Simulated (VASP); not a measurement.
# LuHg (Pm-3m) in VASP: further runs

The runs below take LuHg through single point, relaxation of the atoms, with r2SCAN.

Everything below comes from runs of VASP 6.6.1. Logs are shortened: lines on timing, memory, paths and dates and some standing lists are left out, and cuts for length are marked.

### 1 The cell of the first run

It takes space group Pm-3m (No. 221, cubic). The conventional cell has a = 3.619 Å, b = 3.619 Å, c = 3.619 Å, α = 90.00°, β = 90.00°, γ = 90.00°. Within 4.1 Å of Lu (site symmetry m-3m) lie 8 Hg at 3.13 Å and 6 Lu at 3.62 Å. Within 4.1 Å of Hg (site symmetry m-3m) lie 8 Lu at 3.13 Å and 6 Hg at 3.62 Å.

### 2 Single point, r2SCAN, non-collinear spin, zero start, spin-orbit coupling

Contents of POSCAR:

```
LuHg
1.0
    3.6189838000      0.0000000000      0.0000000000
    0.0000000000      3.6189838000      0.0000000000
    0.0000000000      0.0000000000      3.6189838000
Lu Hg
1 1
Direct
    0.5000000000      0.5000000000      0.5000000000
    0.0000000000      0.0000000000      0.0000000000
```

Contents of INCAR.step1:

```
PREC = Accurate
ENCUT = 660
ISMEAR = -1
SIGMA = 0.1
LREAL = False
LASPH = True
NELM = 200
LNONCOLLINEAR = True
MAGMOM = 0 0 0 0 0 0
LSORBIT = True
GGA_COMPAT = False
NBANDS = 49
GGA = PE
ALGO = Normal
EDIFF = 1E-5
LWAVE = True
LCHARG = False
```

Contents of INCAR.step2:

```
PREC = Accurate
ENCUT = 660
EDIFF = 1E-6
ISMEAR = -1
SIGMA = 0.1
LREAL = False
LASPH = True
NELM = 200
ALGO = Normal
ISIF = 2
LWAVE = False
LCHARG = False
LNONCOLLINEAR = True
MAGMOM = 0 0 0 0 0 0
LORBIT = 11
LSORBIT = True
GGA_COMPAT = False
LORBMOM = True
METAGGA = R2SCAN
LMIXTAU = True
NBANDS = 49
ISTART = 1
```

Contents of KPOINTS:

```
regular mesh
0
Gamma
  8 8 8
```

Potentials or basis: VASP PAW PBE potentials, release 64 (Lu, Hg).

Run with:

```bash
cat potpaw_PBE.64/Lu/POTCAR potpaw_PBE.64/Hg/POTCAR > POTCAR
cp INCAR.step1 INCAR
mpirun -np 1 vasp_ncl > vasp.out
cp INCAR.step2 INCAR
mpirun -np 1 vasp_ncl > vasp.out
```

OUTCAR:

```text
PREC = Accurate
   ENCUT = 660
   EDIFF = 1E-6
   ISMEAR = -1
   LREAL = False
   LASPH = True
   NELM = 200
   ISIF = 2
   LNONCOLLINEAR = True
   LORBIT = 11
   LSORBIT = True
   METAGGA = R2SCAN
   ISTART = 1

 ion  position               nearest neighbor table
   1  0.500  0.500  0.500-   2 3.13   2 3.13   2 3.13   2 3.13   2 3.13   2 3.13   2 3.13   2 3.13

   2  0.000  0.000  0.000-   1 3.13   1 3.13   1 3.13   1 3.13   1 3.13   1 3.13   1 3.13   1 3.13

  LATTYP: Found a simple cubic cell.
 ALAT       =     3.6189838000

  Lattice vectors:

 A1 = (   3.6189838000,   0.0000000000,   0.0000000000)
 A2 = (   0.0000000000,   3.6189838000,   0.0000000000)
 A3 = (   0.0000000000,   0.0000000000,   3.6189838000)

Analysis of symmetry for initial positions (statically):
=====================================================================
 Subroutine PRICEL returns:
 Original cell was already a primitive cell.

 Routine SETGRP: Setting up the symmetry group for a
 simple cubic supercell.

 Subroutine GETGRP returns: Found 48 space group operations
 (whereof 48 operations were pure point group operations)
 out of a pool of 48 trial point group operations.

The static configuration has the point symmetry O_h .

Analysis of symmetry for dynamics (positions and initial velocities):
=====================================================================
 Subroutine PRICEL returns:
 Original cell was already a primitive cell.

 Routine SETGRP: Setting up the symmetry group for a
 simple cubic supercell.

 Subroutine GETGRP returns: Found 48 space group operations
 (whereof 48 operations were pure point group operations)
 out of a pool of 48 trial point group operations.

The dynamic configuration has the point symmetry O_h .

Analysis of structural, dynamic, and magnetic symmetry:
=====================================================================
 Subroutine PRICEL returns:
 Original cell was already a primitive cell.

 Routine SETGRP: Setting up the symmetry group for a
 simple cubic supercell.

 Subroutine GETGRP returns: Found 48 space group operations
 (whereof 48 operations were pure point group operations)
 out of a pool of 48 trial point group operations.

The overall configuration has the point symmetry O_h .

 Subroutine INISYM returns: Found 48 space group operations
 (whereof 48 operations are pure point group operations),
 and found     1 'primitive' translations

----------------------------------------------------------------------------------------

                                     Primitive cell

  volume of cell :      47.3980

  direct lattice vectors                    reciprocal lattice vectors
     3.618983800  0.000000000  0.000000000     0.276320662  0.000000000  0.000000000
     0.000000000  3.618983800  0.000000000     0.000000000  0.276320662  0.000000000
     0.000000000  0.000000000  3.618983800     0.000000000  0.000000000  0.276320662

  length of vectors
     3.618983800  3.618983800  3.618983800     0.276320662  0.276320662  0.276320662

  position of ions in fractional coordinates (direct lattice)
     0.500000000  0.500000000  0.500000000
     0.000000000  0.000000000  0.000000000

  ion indices of the primitive-cell ions
   primitive index   ion index
                 1           1
                 2           2

----------------------------------------------------------------------------------------

 KPOINTS: regular mesh

Automatic generation of k-mesh.
 Grid dimensions read from file:
[... 104 lines left out ...]

 Free energy of the ion-electron system (eV)
  ---------------------------------------------------
  ext. energy  EPLUGINS =         0.00000000
  ---------------------------------------------------
  free energy    TOTEN  =       -89.51107248 eV

  energy without entropy =      -89.46973793  energy(sigma->0) =      -89.49040521

 E-fermi :   3.5563     XC(G=0): -12.2977

 val. band max:        3.5288002503   @ k =   0.3750   0.2500   0.1250
 cond. band min:       3.5794401062   @ k =   0.3750   0.2500   0.0000
 fundamental gap:      0.0506398559
 Fermi energy:         3.5562598290

 k-point     1 :       0.0000    0.0000    0.0000
  band No.  band energies     occupation
      1     -55.2200      1.00000
      2     -55.2200      1.00000
      3     -29.4550      1.00000
      4     -29.4550      1.00000
      5     -23.1399      1.00000
      6     -23.1399      1.00000
[... 1237 lines left out ...]
     48       9.3638      0.00000
     49      10.3904      0.00000

 [... further k-points ...]

------------------------ aborting loop because EDIFF is reached ----------------------------------------

  FORCE on cell =-STRESS in cart. coord.  units (eV):
  Direction    XX          YY          ZZ          XY          YZ          ZX
  --------------------------------------------------------------------------------------
  -------------------------------------------------------------------------------------
  Total       -0.0773261     -0.0773261     -0.0773261      0.0000000      0.0000000      0.0000000
  in kB       -2.6138276     -2.6138276     -2.6138276      0.0000000      0.0000000      0.0000000
  external PRESSURE =      -2.6138276 kB  Pullay stress =       0.0000000 kB

 VOLUME and BASIS-vectors are now :
 -----------------------------------------------------------------------------
  energy-cutoff  :      660.00
  volume of cell :       47.40
      direct lattice vectors                 reciprocal lattice vectors
     3.618983800  0.000000000  0.000000000     0.276320662  0.000000000  0.000000000
     0.000000000  3.618983800  0.000000000     0.000000000  0.276320662  0.000000000
     0.000000000  0.000000000  3.618983800     0.000000000  0.000000000  0.276320662

 POSITION                                       TOTAL-FORCE (eV/Angst)
 -----------------------------------------------------------------------------------
      1.80949      1.80949      1.80949         0.000000      0.000000      0.000000
      0.00000      0.00000      0.00000         0.000000      0.000000      0.000000
 -----------------------------------------------------------------------------------
    total drift:                                0.000000      0.000000      0.000000

  FREE ENERGIE OF THE ION-ELECTRON SYSTEM (eV)
  ---------------------------------------------------
  free  energy   TOTEN  =       -89.5110724821 eV

  energy  without entropy=      -89.4697379306  energy(sigma->0) =      -89.49040521

 orbital moment (x)

 # of ion     p       d       f       tot
 ------------------------------------------------
  1         0.000  -0.000   0.000   0.000
  2         0.000  -0.000   0.000  -0.000
 ------------------------------------------------
            0.000  -0.000   0.000   0.000

 orbital moment (y)

 # of ion     p       d       f       tot
 ------------------------------------------------
  1        -0.000   0.000  -0.000  -0.000
  2         0.000   0.000   0.000   0.000
 ------------------------------------------------
            0.000   0.000  -0.000   0.000

 orbital moment (z)

 # of ion     p       d       f       tot
 ------------------------------------------------
  1         0.000   0.000   0.000   0.000
  2         0.000   0.000   0.000   0.000
 ------------------------------------------------
            0.000   0.000   0.000   0.000

 Spin-Orbit-Coupling matrix elements

 Ion:    1  E_soc:     -1.3400108
 l=   1
     0.0000000    -0.2157634    -0.2157634
    -0.2157634     0.0000000    -0.2157634
    -0.2157634    -0.2157634     0.0000000
 l=   2
     0.0000000    -0.0007331     0.0000000    -0.0007331    -0.0015478
    -0.0007331     0.0000000    -0.0011608    -0.0007331    -0.0003869
     0.0000000    -0.0011608     0.0000000    -0.0011608     0.0000000
    -0.0007331    -0.0007331    -0.0011608     0.0000000    -0.0003869
    -0.0015478    -0.0003869     0.0000000    -0.0003869     0.0000000
 l=   3
     0.0000000    -0.0005710     0.0000000     0.0000000     0.0000000    -0.0005622    -0.0034080
    -0.0005710     0.0000000    -0.0009516     0.0000000    -0.0009516    -0.0015226    -0.0005710
     0.0000000    -0.0009516     0.0000000    -0.0022879    -0.0003603    -0.0009182     0.0000000
     0.0000000     0.0000000    -0.0022879     0.0000000    -0.0022879     0.0000000     0.0000000
     0.0000000    -0.0009516    -0.0003603    -0.0022879     0.0000000    -0.0009182     0.0000000
    -0.0005622    -0.0015226    -0.0009182     0.0000000    -0.0009182     0.0000000    -0.0005622
    -0.0034080    -0.0005710     0.0000000     0.0000000     0.0000000    -0.0005622     0.0000000

 Ion:    2  E_soc:     -0.7034959
 l=   1
     0.0000000    -0.0460072    -0.0460072
    -0.0460072     0.0000000    -0.0460072
    -0.0460072    -0.0460072     0.0000000
 l=   2
     0.0000000    -0.0151714     0.0000000    -0.0151714    -0.0560707
    -0.0151714     0.0000000    -0.0420530    -0.0151714    -0.0140177
     0.0000000    -0.0420530     0.0000000    -0.0420530     0.0000000
    -0.0151714    -0.0151714    -0.0420530     0.0000000    -0.0140177
    -0.0560707    -0.0140177     0.0000000    -0.0140177     0.0000000
 l=   3
     0.0000000     0.0000000     0.0000000     0.0000000     0.0000000     0.0000000     0.0000000
     0.0000000     0.0000000     0.0000000     0.0000000     0.0000000     0.0000000     0.0000000
     0.0000000     0.0000000     0.0000000     0.0000000     0.0000000     0.0000000     0.0000000
     0.0000000     0.0000000     0.0000000     0.0000000     0.0000000     0.0000000     0.0000000
     0.0000000     0.0000000     0.0000000     0.0000000     0.0000000     0.0000000     0.0000000
     0.0000000     0.0000000     0.0000000     0.0000000     0.0000000     0.0000000     0.0000000
     0.0000000     0.0000000     0.0000000     0.0000000     0.0000000     0.0000000     0.0000000

 total charge

# of ion       s       p       d       f       tot
--------------------------------------------------
    1        2.245   6.074   0.698  13.982  22.998
    2        0.886   0.574   9.188   0.000  10.647
--------------------------------------------------
tot          3.131   6.647   9.886  13.982  33.645

 magnetization (x)

# of ion       s       p       d       f       tot
--------------------------------------------------
    1        0.000   0.000   0.000   0.000   0.000
    2       -0.000   0.000   0.000   0.000   0.000
--------------------------------------------------
tot         -0.000   0.000   0.000   0.000   0.000

 magnetization (y)

# of ion       s       p       d       f       tot
--------------------------------------------------
    1        0.000   0.000  -0.000  -0.000   0.000
    2       -0.000   0.000   0.000   0.000   0.000
--------------------------------------------------
tot          0.000   0.000  -0.000  -0.000   0.000

 magnetization (z)

# of ion       s       p       d       f       tot
--------------------------------------------------
    1       -0.000   0.000  -0.000  -0.000  -0.000
    2        0.000  -0.000  -0.000   0.000  -0.000
--------------------------------------------------
tot         -0.000   0.000  -0.000  -0.000  -0.000
```

Run time: 44 min. Hardware: 1 thread of AMD EPYC 7R13, shared host; peak memory 0.42 GiB.

What came out:

```
Free energy                                           : -89.5111 eV
Pressure                                              : -0.3 GPa
Net moment                                            : 0.00 μB per cell
Valence electrons inside the program's atomic spheres : Lu 23.00; Hg 10.65
```

Moments on the atoms (μB; x, y, z):
```
Lu  0.00 0.00 0.00
Hg  0.00 0.00 0.00
```

Caveat: the PAW data sets were made with another functional, which shifts forces and pressure a little.

### 3 Relaxation of the atoms, r2SCAN

This run uses another cell than the first one, of 24.65 Å³/atom.

Contents of POSCAR:

```
LuHg
1.0
    3.6666074700      0.0000000000      0.0000000000
    0.0000000000      3.6666074700      0.0000000000
    0.0000000000      0.0000000000      3.6666074700
Lu Hg
1 1
Direct
    0.5000000000      0.5000000000      0.5000000000
    0.0000000000      0.0000000000      0.0000000000
```

Contents of INCAR.step1:

```
SYSTEM = LuHg
PREC = Accurate
ENCUT = 520
ISMEAR = -1
SIGMA = 0.1
LREAL = .False.
LASPH = .True.
NELM = 80
GGA = PE
ALGO = Normal
EDIFF = 1E-4
LWAVE = .True.
LCHARG = .False.
```

Contents of INCAR.step2:

```
SYSTEM = LuHg
PREC = Accurate
ENCUT = 520
EDIFF = 1E-6
ISMEAR = -1
SIGMA = 0.1
LREAL = .False.
LASPH = .True.
NELM = 80
ALGO = Normal
ISIF = 2
LWAVE = .False.
LCHARG = .False.
METAGGA = R2SCAN
LMIXTAU = .True.
IBRION = 2
NSW = 50
EDIFFG = -0.01
ISTART = 1
```

Contents of KPOINTS:

```
Automatic mesh
0
Gamma
  9 9 9
  0 0 0
```

Potentials or basis: VASP PAW PBE potentials, release 64 (Lu, Hg).

Run with:

```bash
cat potpaw_PBE.64/Lu/POTCAR potpaw_PBE.64/Hg/POTCAR > POTCAR
cp INCAR.step1 INCAR
mpirun -np 1 vasp_std > vasp.out
cp INCAR.step2 INCAR
mpirun -np 1 vasp_std > vasp.out
```

Wall time 3.2 min (1 thread of Intel Xeon 8259CL, shared host); peak memory 0.21 GiB.

It converged, with:

```
Free energy             : -88.4843 eV
Pressure after relaxing : -2.5 GPa
Band gap on the k mesh  : zero (an odd number of electrons rules out a gap without spin polarisation)
```

Final structure:
```
CELL_PARAMETERS angstrom
3.66661 0.00000 0.00000
0.00000 3.66661 0.00000
0.00000 0.00000 3.66661
ATOMIC_POSITIONS crystal
Lu 0.50000 0.50000 0.50000
Hg 0.00000 0.00000 0.00000
```

Levels at points of the mesh, in eV from the Fermi level:
```csv
k point,band 16,band 17,band 18,band 19,band 20,band 21,band 22
"(0.00, 0.00, 0.00)",-6.01,-5.99,0.60,0.60,4.46,4.46,4.48
```

Caveat: the relaxation stopped at its first step, so nothing moved; the PAW data sets were made with another functional, which shifts forces and pressure a little; spin-orbit coupling is left out, which moves the levels of the heavy elements.
